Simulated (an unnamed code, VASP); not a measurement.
# MoS2 in two plane-wave programs, part 2 of 2

Wanted: the spread between two codes on one cell, functional and k mesh. The cell is taken from a series of runs on this material, whose earlier steps may have relaxed, scaled, displaced or heated it; both programs get it as it stands.

VASP 6.6.1 and the unnamed code.

So far: Set-up; the unnamed code: zone-centre phonons, PBEsol.

### 3. VASP: zone-centre phonons, PBEsol

Level of this step: PBEsol, no spin polarisation; plane waves and PAW (Mo_sv, S) (VASP).

The same cell, functional, mesh and smearing now go to VASP, with its own data sets.

Lines of VASP's logs that name or quote its potential files are left out.

Contents of INCAR:

```
SYSTEM = MoS2
PREC = Accurate
ENCUT = 500
EDIFF = 1E-08
NELM = 120
ISMEAR = 1
SIGMA = 0.2
LREAL = .FALSE.
ALGO = Normal
GGA = PS
NBANDS = 19
LASPH = .TRUE.
LORBIT = 11
LWAVE = .FALSE.
LCHARG = .FALSE.
ISIF = 2
IBRION = 8
GGA_COMPAT = .FALSE.
KPAR = 2
```

Contents of POSCAR:

```
MoS2
1.0
    3.1409476433      0.0000000000      0.0000000000
   -1.5704738216      2.7201404511      0.0000000000
    0.0000000000      0.0000000000      6.1188468446
Mo S
1 2
Direct
    0.0000000000      0.0000000000      0.5000000000
    0.3333333333      0.6666666667      0.2407781170
    0.6666666667      0.3333333333      0.7592218830
```

Contents of KPOINTS:

```
Automatic mesh
0
Gamma
15 15 8
0 0 0
```

The projector-augmented-wave data sets are Mo_sv and S (PBE family, release 64).

The run is started by

```
$ mpirun -np 2 vasp_std
```

Numbers of over 12 decimals in the logs are rounded to 6 here.

The log of the run:

```text
[banner, memory and clock lines left out]
running    2 mpi-ranks, on    1 nodes
 distrk:  each k-point on    1 cores,    2 groups
 distr:  one band on    1 cores,    1 groups

 POSCAR found type information on POSCAR MoS
 POSCAR found :  2 types and       3 ions
|                                                                             |
|               ----> ADVICE to this user running VASP <----                  |
|                                                                             |
|     You enforced a specific xc type in the INCAR file but a different       |
|     [... a line on the potential file left out ...]
|     I HOPE YOU KNOW WHAT YOU ARE DOING!                                     |
|                                                                             |

 LDA part: xc-table for (Slater+PW92), standard interpolation
 POSCAR, INCAR and KPOINTS ok, starting setup
 FFT: planning ... GRIDC
 FFT: planning ... GRID_SOFT
 FFT: planning ... GRID
 WAVECAR not read
 entering main loop
       N       E                     dE             d eps       ncg     rms          rms(c)
DAV:   1     0.193585795093E+03    0.19359E+03   -0.14813E+04  7616   0.126E+03
DAV:   2    -0.166043005320E+02   -0.21019E+03   -0.20569E+03  9040   0.330E+02
DAV:   3    -0.240311450719E+02   -0.74268E+01   -0.73058E+01  8953   0.589E+01
DAV:   4    -0.241215354753E+02   -0.90390E-01   -0.90267E-01  9091   0.670E+00
DAV:   5    -0.241227334762E+02   -0.11980E-02   -0.11979E-02  8890   0.751E-01    0.249E+01
DAV:   6    -0.231774817206E+02    0.94525E+00   -0.14173E+01  7762   0.215E+01    0.951E+00
DAV:   7    -0.227982876549E+02    0.37919E+00   -0.68416E+00  7554   0.139E+01    0.634E+00
DAV:   8    -0.226167196602E+02    0.18157E+00   -0.96739E-01  7814   0.557E+00    0.192E+00
DAV:   9    -0.226177436181E+02   -0.10240E-02   -0.33572E-02  8757   0.115E+00    0.634E-01
DAV:  10    -0.226162963539E+02    0.14473E-02   -0.14693E-02  8037   0.789E-01    0.181E-01
DAV:  11    -0.226161973699E+02    0.98984E-04   -0.78231E-04  8218   0.188E-01    0.496E-02
DAV:  12    -0.226161602430E+02    0.37127E-04   -0.14820E-04  8169   0.797E-02    0.365E-02
DAV:  13    -0.226161667642E+02   -0.65212E-05   -0.19106E-05  8101   0.257E-02    0.114E-02
DAV:  14    -0.226161666864E+02    0.77783E-07   -0.14718E-06  8469   0.745E-03    0.645E-03
DAV:  15    -0.226161666062E+02    0.80227E-07   -0.77866E-07  8454   0.443E-03    0.176E-03
DAV:  16    -0.226161665706E+02    0.35576E-07   -0.28381E-07  8294   0.335E-03    0.150E-03
DAV:  17    -0.226161665757E+02   -0.50736E-08   -0.13045E-08  4943   0.897E-04
   1 F= -.22616167E+02 E0= -.22616878E+02  d E =0.213324E-02
 Linear response reoptimize wavefunctions to high precision
DAV:   1    -0.226161665750E+02    0.63028E-09   -0.16325E-09  5702   0.295E-04
DAV:   2    -0.226161665750E+02   -0.17735E-10   -0.10708E-10  4158   0.754E-05
 Linear response DOF=           4
 Linear response progress:
  Degree of freedom:   1/  4
       N       E                     dE             d eps       ncg     rms          rms(c)
RMM:   1    -0.774624858421E+00   -0.77462E+00    0.35836E+00 20095   0.206E+01
RMM:   2    -0.571688044202E+00    0.20294E+00   -0.27603E-01 28062   0.367E+00    0.137E-01
RMM:   3    -0.570795179612E+00    0.89286E-03   -0.60453E-03 37129   0.508E-01    0.720E-02
RMM:   4    -0.569794290231E+00    0.10009E-02   -0.58833E-04 41317   0.159E-01    0.276E-02
RMM:   5    -0.569566527344E+00    0.22776E-03   -0.91417E-05 43054   0.494E-02    0.743E-03
RMM:   6    -0.569601755092E+00   -0.35228E-04   -0.12008E-05 39652   0.160E-02    0.210E-03
RMM:   7    -0.569619150112E+00   -0.17395E-04   -0.64886E-06 41081   0.648E-03    0.114E-03
RMM:   8    -0.569626204085E+00   -0.70540E-05   -0.69380E-07 40473   0.302E-03    0.481E-04
RMM:   9    -0.569626505806E+00   -0.30172E-06   -0.71123E-07 41381   0.159E-03    0.109E-04
RMM:  10    -0.569628270989E+00   -0.17652E-05   -0.22125E-07 40359   0.798E-04    0.575E-05
RMM:  11    -0.569629885869E+00   -0.16149E-05   -0.13815E-07 39437   0.450E-04    0.998E-06
RMM:  12    -0.569630047101E+00   -0.16123E-06   -0.52703E-08 45359   0.228E-04    0.668E-06
RMM:  13    -0.569630164390E+00   -0.11729E-06   -0.35735E-08 43094   0.129E-04    0.285E-06
RMM:  14    -0.569630251371E+00   -0.86981E-07   -0.20029E-08 43653   0.831E-05    0.147E-06
RMM:  15    -0.569630293362E+00   -0.41991E-07   -0.56199E-09 44124   0.557E-05    0.129E-06
RMM:  16    -0.569630401010E+00   -0.10765E-06    0.20620E-09 39775   0.454E-05    0.149E-06
RMM:  17    -0.569630346186E+00    0.54824E-07   -0.69266E-10 35444   0.351E-05    0.706E-07
RMM:  18    -0.569630366225E+00   -0.20039E-07    0.32840E-09 32731   0.289E-05    0.333E-07
RMM:  19    -0.569630378555E+00   -0.12330E-07    0.95136E-10 32482   0.262E-05    0.123E-07
RMM:  20    -0.569630381617E+00   -0.30617E-08    0.10186E-08 22403   0.243E-05    0.121E-07
 first order change of Fermi-energy   0.26639E-03
 force on displaced ion       1 direction 1 :  -6.975   0.000   0.000
 Linear response progress:
  Degree of freedom:   2/  4
       N       E                     dE             d eps       ncg     rms          rms(c)
RMM:   1    -0.883108108525E+00   -0.88311E+00    0.43421E+00  7764   0.212E+01
RMM:   2    -0.687388843484E+00    0.19572E+00   -0.28687E-01 10922   0.357E+00    0.184E-01
RMM:   3    -0.685780433770E+00    0.16084E-02   -0.77091E-03 14271   0.552E-01    0.118E-01
RMM:   4    -0.684675543354E+00    0.11049E-02   -0.74729E-04 16225   0.172E-01    0.730E-02
RMM:   5    -0.684162454690E+00    0.51309E-03   -0.11951E-04 17005   0.576E-02    0.849E-03
RMM:   6    -0.684221034700E+00   -0.58580E-04   -0.15033E-05 14829   0.188E-02    0.551E-03
RMM:   7    -0.684242662868E+00   -0.21628E-04   -0.76196E-06 15476   0.767E-03    0.154E-03
RMM:   8    -0.684247482868E+00   -0.48200E-05   -0.28371E-06 15968   0.322E-03    0.928E-04
RMM:   9    -0.684255423226E+00   -0.79404E-05   -0.43160E-07 14839   0.172E-03    0.567E-04
RMM:  10    -0.684254614814E+00    0.80841E-06   -0.65336E-07 14988   0.795E-04    0.185E-04
RMM:  11    -0.684254861484E+00   -0.24667E-06    0.26521E-08 16335   0.395E-04    0.829E-05
RMM:  12    -0.684254809896E+00    0.51588E-07   -0.17266E-07 16104   0.209E-04    0.103E-05
RMM:  13    -0.684254741565E+00    0.68331E-07    0.66650E-08 16443   0.118E-04    0.706E-06
RMM:  14    -0.684254798637E+00   -0.57072E-07   -0.37076E-08 16340   0.783E-05    0.451E-06
RMM:  15    -0.684254912495E+00   -0.11386E-06    0.52357E-08 16004   0.600E-05    0.152E-06
RMM:  16    -0.684254924132E+00   -0.11636E-07    0.63145E-08 17543   0.424E-05    0.173E-06
RMM:  17    -0.684254942118E+00   -0.17986E-07    0.48136E-08 16578   0.347E-05    0.120E-06
RMM:  18    -0.684254982796E+00   -0.40678E-07    0.32513E-08 16766   0.326E-05    0.684E-07
RMM:  19    -0.684254959793E+00    0.23003E-07    0.38446E-08 12376   0.287E-05    0.509E-07
RMM:  20    -0.684254967451E+00   -0.76575E-08    0.28989E-08  9253   0.262E-05    0.241E-07
 first order change of Fermi-energy   0.84104E-03
 force on displaced ion       1 direction 3 :  -0.000  -0.000 -22.455
 Linear response progress:
  Degree of freedom:   3/  4
       N       E                     dE             d eps       ncg     rms          rms(c)
RMM:   1    -0.105408062912E+00   -0.10541E+00   -0.12707E-01 84763   0.176E+00
RMM:   2    -0.918952564525E-01    0.13513E-01   -0.10032E-02 54475   0.540E-01    0.119E-01
RMM:   3    -0.922543002295E-01   -0.35904E-03   -0.33334E-04 56698   0.101E-01    0.656E-02
RMM:   4    -0.925507690319E-01   -0.29647E-03   -0.79113E-05 58254   0.492E-02    0.135E-02
RMM:   5    -0.925290371604E-01    0.21732E-04   -0.24249E-06 59564   0.106E-02    0.532E-03
RMM:   6    -0.925126510891E-01    0.16386E-04   -0.25575E-07 59820   0.338E-03    0.202E-03
RMM:   7    -0.925216392384E-01   -0.89881E-05   -0.72976E-08 56488   0.128E-03    0.525E-04
RMM:   8    -0.925209022995E-01    0.73694E-06    0.31044E-08 60070   0.343E-04    0.258E-04
RMM:   9    -0.925203101563E-01    0.59214E-06   -0.26980E-08 60900   0.117E-04    0.134E-04
RMM:  10    -0.925197756095E-01    0.53455E-06   -0.68620E-08 57598   0.835E-05    0.740E-06
RMM:  11    -0.925198443845E-01   -0.68775E-07   -0.84623E-08 64522   0.354E-05    0.303E-06
RMM:  12    -0.925198515863E-01   -0.72018E-08    0.24591E-09 62418   0.233E-05    0.917E-07
 first order change of Fermi-energy   0.12109E-04
 force on displaced ion       2 direction 1 :  -5.909  -0.003  -0.000
 Linear response progress:
  Degree of freedom:   4/  4
       N       E                     dE             d eps       ncg     rms          rms(c)
RMM:   1    -0.152451415680E+00   -0.15245E+00   -0.13484E-01 18406   0.189E+00
RMM:   2    -0.133348142517E+00    0.19103E-01   -0.11599E-02 11891   0.591E-01    0.353E-01
RMM:   3    -0.133485702798E+00   -0.13756E-03   -0.45528E-04 11549   0.132E-01    0.240E-01
RMM:   4    -0.133685591438E+00   -0.19989E-03   -0.23264E-04 11322   0.910E-02    0.832E-02
RMM:   5    -0.133696607058E+00   -0.11016E-04   -0.83641E-05 11312   0.564E-02    0.223E-02
RMM:   6    -0.133698403623E+00   -0.17966E-05   -0.40715E-06 12839   0.138E-02    0.774E-03
RMM:   7    -0.133688361020E+00    0.10043E-04   -0.64963E-07 11953   0.381E-03    0.173E-03
RMM:   8    -0.133689951704E+00   -0.15907E-05   -0.64613E-08 12526   0.973E-04    0.879E-04
RMM:   9    -0.133693929309E+00   -0.39776E-05   -0.67871E-09 12004   0.589E-04    0.258E-04
RMM:  10    -0.133693619143E+00    0.31017E-06    0.13125E-08 12982   0.175E-04    0.473E-05
RMM:  11    -0.133693403551E+00    0.21559E-06   -0.28080E-08 12397   0.703E-05    0.136E-05
RMM:  12    -0.133693485869E+00   -0.82318E-07    0.17821E-08 12853   0.368E-05    0.676E-06
RMM:  13    -0.133693486309E+00   -0.44078E-09    0.44604E-08 12840   0.255E-05    0.142E-06
 first order change of Fermi-energy   0.18140E+00
 force on displaced ion       2 direction 3 :  -0.000  -0.000 -13.807
 Linear response finished
```

From OUTCAR (step 3):

```text
ion  position               nearest neighbor table
   1  0.000  0.000  0.500-   2 2.41   3 2.41   3 2.41   2 2.41   3 2.41   2 2.41
   2  0.333  0.667  0.241-   1 2.41   1 2.41   1 2.41
   3  0.667  0.333  0.759-   1 2.41   1 2.41   1 2.41

  LATTYP: Found a hexagonal cell.
 ALAT       =     3.1409476433
 C/A-ratio  =     1.9480894111

 Subroutine GETGRP returns: Found 12 space group operations
 (whereof 12 operations were pure point group operations)

The static configuration has the point symmetry D_3d.

 Found    192 irreducible k-points:

   k-points           NKPTS =    192   k-points in BZ     NKDIM =    192   number of bands    NBANDS=     19

   dimension x,y,z NGX =    24 NGY =   24 NGZ =   48
   dimension x,y,z NGXF=    48 NGYF=   48 NGZF=   96

   ENCUT  =  500.0 eV  36.75 Ry    6.06 a.u.   5.73  5.73 11.16*2*pi/ulx,y,z

   NELECT =      26.0000    total number of electrons

 k-points in reciprocal lattice and weights: Automatic mesh
   0.00000000  0.00000000  0.00000000       0.001
   0.06666667  0.00000000  0.00000000       0.003
   0.13333333  0.00000000  0.00000000       0.003
   0.20000000  0.00000000  0.00000000       0.003
   0.26666667  0.00000000  0.00000000       0.003
   0.33333333  0.00000000  0.00000000       0.003
   0.40000000  0.00000000  0.00000000       0.003
   0.46666667  0.00000000  0.00000000       0.003
   0.06666667  0.06666667  0.00000000       0.003
[...]
0.33333333  0.26666667  0.50000000       0.007
   0.33333333  0.33333333  0.50000000       0.001

 average (electrostatic) potential at core
       1 -74.2454       2 -84.2275       3 -84.2275

  Total       -0.0000514     -0.0000514      0.0080023     -0.0000000     -0.0000000      0.0000000
  in kB       -0.0015744     -0.0015744      0.2452473     -0.0000000     -0.0000000      0.0000000
  external PRESSURE =       0.0806995 kB  Pullay stress =       0.0000000 kB

  energy-cutoff  :      500.00
  volume of cell :       52.28
      direct lattice vectors                 reciprocal lattice vectors
     3.140947643  0.000000000  0.000000000     0.318375253  0.183814038  0.000000000
    -1.570473822  2.720140451  0.000000000     0.000000000  0.367628076  0.000000000
     0.000000000  0.000000000  6.118846845     0.000000000  0.000000000  0.163429487

 POSITION                                       TOTAL-FORCE (eV/Angst)
 -----------------------------------------------------------------------------------
      0.00000      0.00000      3.05942        -0.000000      0.000000      0.000000
     -0.00000      1.81343      1.47328        -0.000000      0.000000     -0.002130
      1.57047      0.90671      4.64556         0.000000      0.000000      0.002130
 -----------------------------------------------------------------------------------
    total drift:                               -0.000000     -0.000000      0.000000

 Eigenvectors and eigenvalues of the dynamical matrix
 ----------------------------------------------------

   1 f  =   11.946690 THz    75.063266 2PiTHz  398.498677 cm-1    49.407517 meV
             X         Y         Z           dx          dy          dz
      0.000000  0.000000  3.059423    -0.000000    0.000000   -0.633086
     -0.000000  1.813427  1.473284    -0.000000    0.000000    0.547358
      1.570474  0.906713  4.645562     0.000000   -0.000000    0.547358

   2 f  =   11.178148 THz    70.234373 2PiTHz  372.862873 cm-1    46.229084 meV
             X         Y         Z           dx          dy          dz
      0.000000  0.000000  3.059423    -0.000000    0.000000    0.000000
     -0.000000  1.813427  1.473284    -0.000000    0.000000    0.707107
      1.570474  0.906713  4.645562     0.000000    0.000000   -0.707107

   3 f  =    7.969502 THz    50.073856 2PiTHz  265.833962 cm-1    32.959196 meV
             X         Y         Z           dx          dy          dz
      0.000000  0.000000  3.059423     0.000000    0.000000    0.000000
     -0.000000  1.813427  1.473284    -0.286484   -0.646473    0.000000
      1.570474  0.906713  4.645562     0.286484    0.646473    0.000000

   4 f  =    7.969502 THz    50.073856 2PiTHz  265.833962 cm-1    32.959196 meV
             X         Y         Z           dx          dy          dz
      0.000000  0.000000  3.059423    -0.000000   -0.000000   -0.000000
     -0.000000  1.813427  1.473284    -0.646473    0.286484   -0.000000
      1.570474  0.906713  4.645562     0.646473   -0.286484    0.000000

   5 f  =    6.657744 THz    41.831842 2PiTHz  222.078450 cm-1    27.534206 meV
             X         Y         Z           dx          dy          dz
      0.000000  0.000000  3.059423     0.256511    0.578841   -0.000000
     -0.000000  1.813427  1.473284    -0.221750   -0.500399   -0.000000
      1.570474  0.906713  4.645562    -0.221750   -0.500399   -0.000000

   6 f  =    6.657744 THz    41.831842 2PiTHz  222.078450 cm-1    27.534206 meV
             X         Y         Z           dx          dy          dz
      0.000000  0.000000  3.059423    -0.578841    0.256511   -0.000000
     -0.000000  1.813427  1.473284     0.500399   -0.221750   -0.000000
      1.570474  0.906713  4.645562     0.500399   -0.221750   -0.000000

   7 f/i=    0.001430 THz     0.008982 2PiTHz    0.047685 cm-1     0.005912 meV
             X         Y         Z           dx          dy          dz
      0.000000  0.000000  3.059423    -0.769827    0.080694   -0.000000
     -0.000000  1.813427  1.473284    -0.445252    0.046672   -0.000000
      1.570474  0.906713  4.645562    -0.445252    0.046672   -0.000000

   8 f/i=    0.001430 THz     0.008982 2PiTHz    0.047685 cm-1     0.005912 meV
             X         Y         Z           dx          dy          dz
      0.000000  0.000000  3.059423     0.080694    0.769827    0.000000
     -0.000000  1.813427  1.473284     0.046672    0.445252    0.000000
      1.570474  0.906713  4.645562     0.046672    0.445252    0.000000

   9 f/i=    0.001865 THz     0.011721 2PiTHz    0.062224 cm-1     0.007715 meV
             X         Y         Z           dx          dy          dz
      0.000000  0.000000  3.059423     0.000000    0.000000   -0.774082
     -0.000000  1.813427  1.473284     0.000000    0.000000   -0.447659
      1.570474  0.906713  4.645562     0.000000    0.000000   -0.447659

 ELASTIC MODULI CONTR FROM IONIC RELAXATION (kBar)
 Direction    XX          YY          ZZ          XY          YZ          ZX
 --------------------------------------------------------------------------------
 XX        -741.8793   -380.0346  -1092.5382     -0.0000   -482.5445     -0.0000
 YY        -380.0346   -741.8793  -1092.5382     -0.0000    482.5445      0.0000
 ZZ       -1092.5382  -1092.5382  -2127.8634     -0.0000      0.0000      0.0000
 XY          -0.0000     -0.0000     -0.0000   -180.9223      0.0000   -432.5384
 YZ        -482.5445    482.5445      0.0000      0.0000  -1287.0116     -0.0000
 ZX          -0.0000      0.0000      0.0000   -432.5384     -0.0000  -1034.0870
 --------------------------------------------------------------------------------
```

This run has no spin polarisation, so a moment on Mo, if there is one, isn't seen.

### 4. Differences

Known differences besides the potentials themselves: the cutoff is 420 eV in the unnamed code and 500 eV in VASP; the unnamed code makes its cores anew for this functional, VASP keeps those of its PBE data sets. Total energies have different zeros and are not compared.

Both answers:

| quantity | unnamed code | VASP | difference |
| --- | --- | --- | --- |
| optical mode 1 to 2 (cm⁻¹) | 221.7 | 222.1 | -0.17 % |
| optical mode 3 to 4 (cm⁻¹) | 266.1 | 265.8 | +0.10 % |
| optical mode 5 (cm⁻¹) | 372.9 | 372.9 | +0.00 % |
| optical mode 6 (cm⁻¹) | 398.3 | 398.5 | -0.05 % |

Modes are paired by rising frequency, not by their patterns, so a pair may set unlike modes beside each other; they are those without the splitting of longitudinal modes.

### 5. Summary of results

| Property | Result |
| --- | --- |
| r.m.s. difference of the optical zone-centre modes, each program's sorted by frequency (zone-centre phonons, PBEsol) | 0.28 cm⁻¹ |

What this shows: The r.m.s. difference of the optical zone-centre modes, each program's sorted by frequency is 0.28 cm⁻¹ (zone-centre phonons, PBEsol). Such differences can come from data sets, numerical settings and the points named under the comparisons, not from the functional's error against experiment.

[Lines on the potential files, build, host, timing and source positions are cut from VASP's logs without a mark.]

[Logs are printed without paths, hosts, clocks, repeated set-up lines and the standing remarks that a program may print on its own settings, such as how far it seeks lower states.]

[Hosts, paths, dates, database ids (printed as entryN), source tags and the programs' standing remarks are cut or masked in the printed files.]

[VASP runs that did not converge can be left out without a line of their own.]
